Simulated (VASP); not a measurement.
## SrFe2As2: pressure against volume scale, fitted and tested on a withheld row

System: SrFe2As2, 2 Sr, 4 Fe and 4 As in the cell, space group Fmmm. From the study “A VASP study of SrFe2As2 (optB86b-vdW): structure first, properties next”.

Method: optB86b-vdW, spin-polarised from an antiferromagnetic start; plane waves and PAW (Sr_sv, Fe, As) (VASP 6.6.1). Settings shared by all rows: PAW datasets (Sr_sv, Fe, As), PAW release PBE 64, 6×5×6 k-mesh, ENCUT 400 eV, ISMEAR 1, SIGMA 0.2 eV, starting moments 0 0 1.332 -1.332 1.332 -1.332 0 0 0 0 μB. Each value belongs to the state of the run that gave it; which state is the ground state of this level was not settled, though the lowest energy at equal settings points to it. Spin-orbit coupling is left out; it would split some degenerate bands. Only a few collinear orders were tried, on the cell as listed. No search among competing phases was made, and a listed structure need not be the one stable at ambient conditions. All values are for a static lattice at zero temperature.

Computed values, one withheld:

| volume scale | pressure (GPa) |
| --- | --- |
| 0.94 | 5.847 |
| 0.96 | 3.559 |
| 0.98 | 1.584 |
| 1 | ? |
| 1.02 | -1.355 |
| 1.04 | -2.586 |
| 1.06 | -3.703 |

**Question.** What pressure should the row at volume scale = 1 hold? Fit a suitable law to the other rows.

**Law.** The bulk modulus is B = −dP/d ln V, and it changes with volume, so the pressure is fitted as a parabola in u = ln(V/1). In symbols, P = c0 + c1 u + c2 u², with pressure in GPa.

**Fit.** Least squares on 6 rows gives c0 = -0.0022824, c1 = -77.5513 and c2 = 260.472.

| volume scale | u | computed | fit | computed − fit |
| --- | --- | --- | --- | --- |
| 0.94 | -0.061875 | 5.847 | 5.7935 | 0.0535 |
| 0.96 | -0.040822 | 3.559 | 3.5976 | -0.0386 |
| 0.98 | -0.020203 | 1.584 | 1.6708 | -0.0868 |
| 1.02 | 0.019803 | -1.355 | -1.4359 | 0.0809 |
| 1.04 | 0.039221 | -2.586 | -2.6432 | 0.0572 |
| 1.06 | 0.058269 | -3.703 | -3.6367 | -0.0663 |

At V = 1, where u = 0, the slope gives B = −dP/d ln V = 77.6 GPa. The fit crosses zero pressure at u = -2.9e-5, V = 1.

Shape and fractional positions are held, so this modulus can lie above that of a cell free to relax.

**Prediction.** At volume scale = 1, u = 0, so the law predicts -0.0023 GPa. The computed value is 0.009 GPa, 0.0113 above the prediction. The row lies between fitted rows, so this is an interpolation. The miss is smaller than the rms residual of the fit, 0.0659.

Wall times in the study that this comes from, which may hold more runs than are used here (VASP, SCF, optB86b-vdW, spin-polarised, SrFe2As2, 10 atoms, k-mesh 6×5×6, cutoff 400 eV): 7 runs, 4 to 7.6 min each, on 8 MPI ranks of Intel Xeon Platinum 8259CL at 2.50GHz (Skylake/Cascade Lake), shared host.

[Hosts, paths, dates, database ids (printed as entryN), source tags and the programs' standing remarks are cut or masked in the printed files.]

[A measured line is paired with the nearest computed mode of its activity, which favours agreement.]

[In band tables of VASP the shares of atoms and orbitals are scaled to a sum of 1 inside the atoms' spheres.]
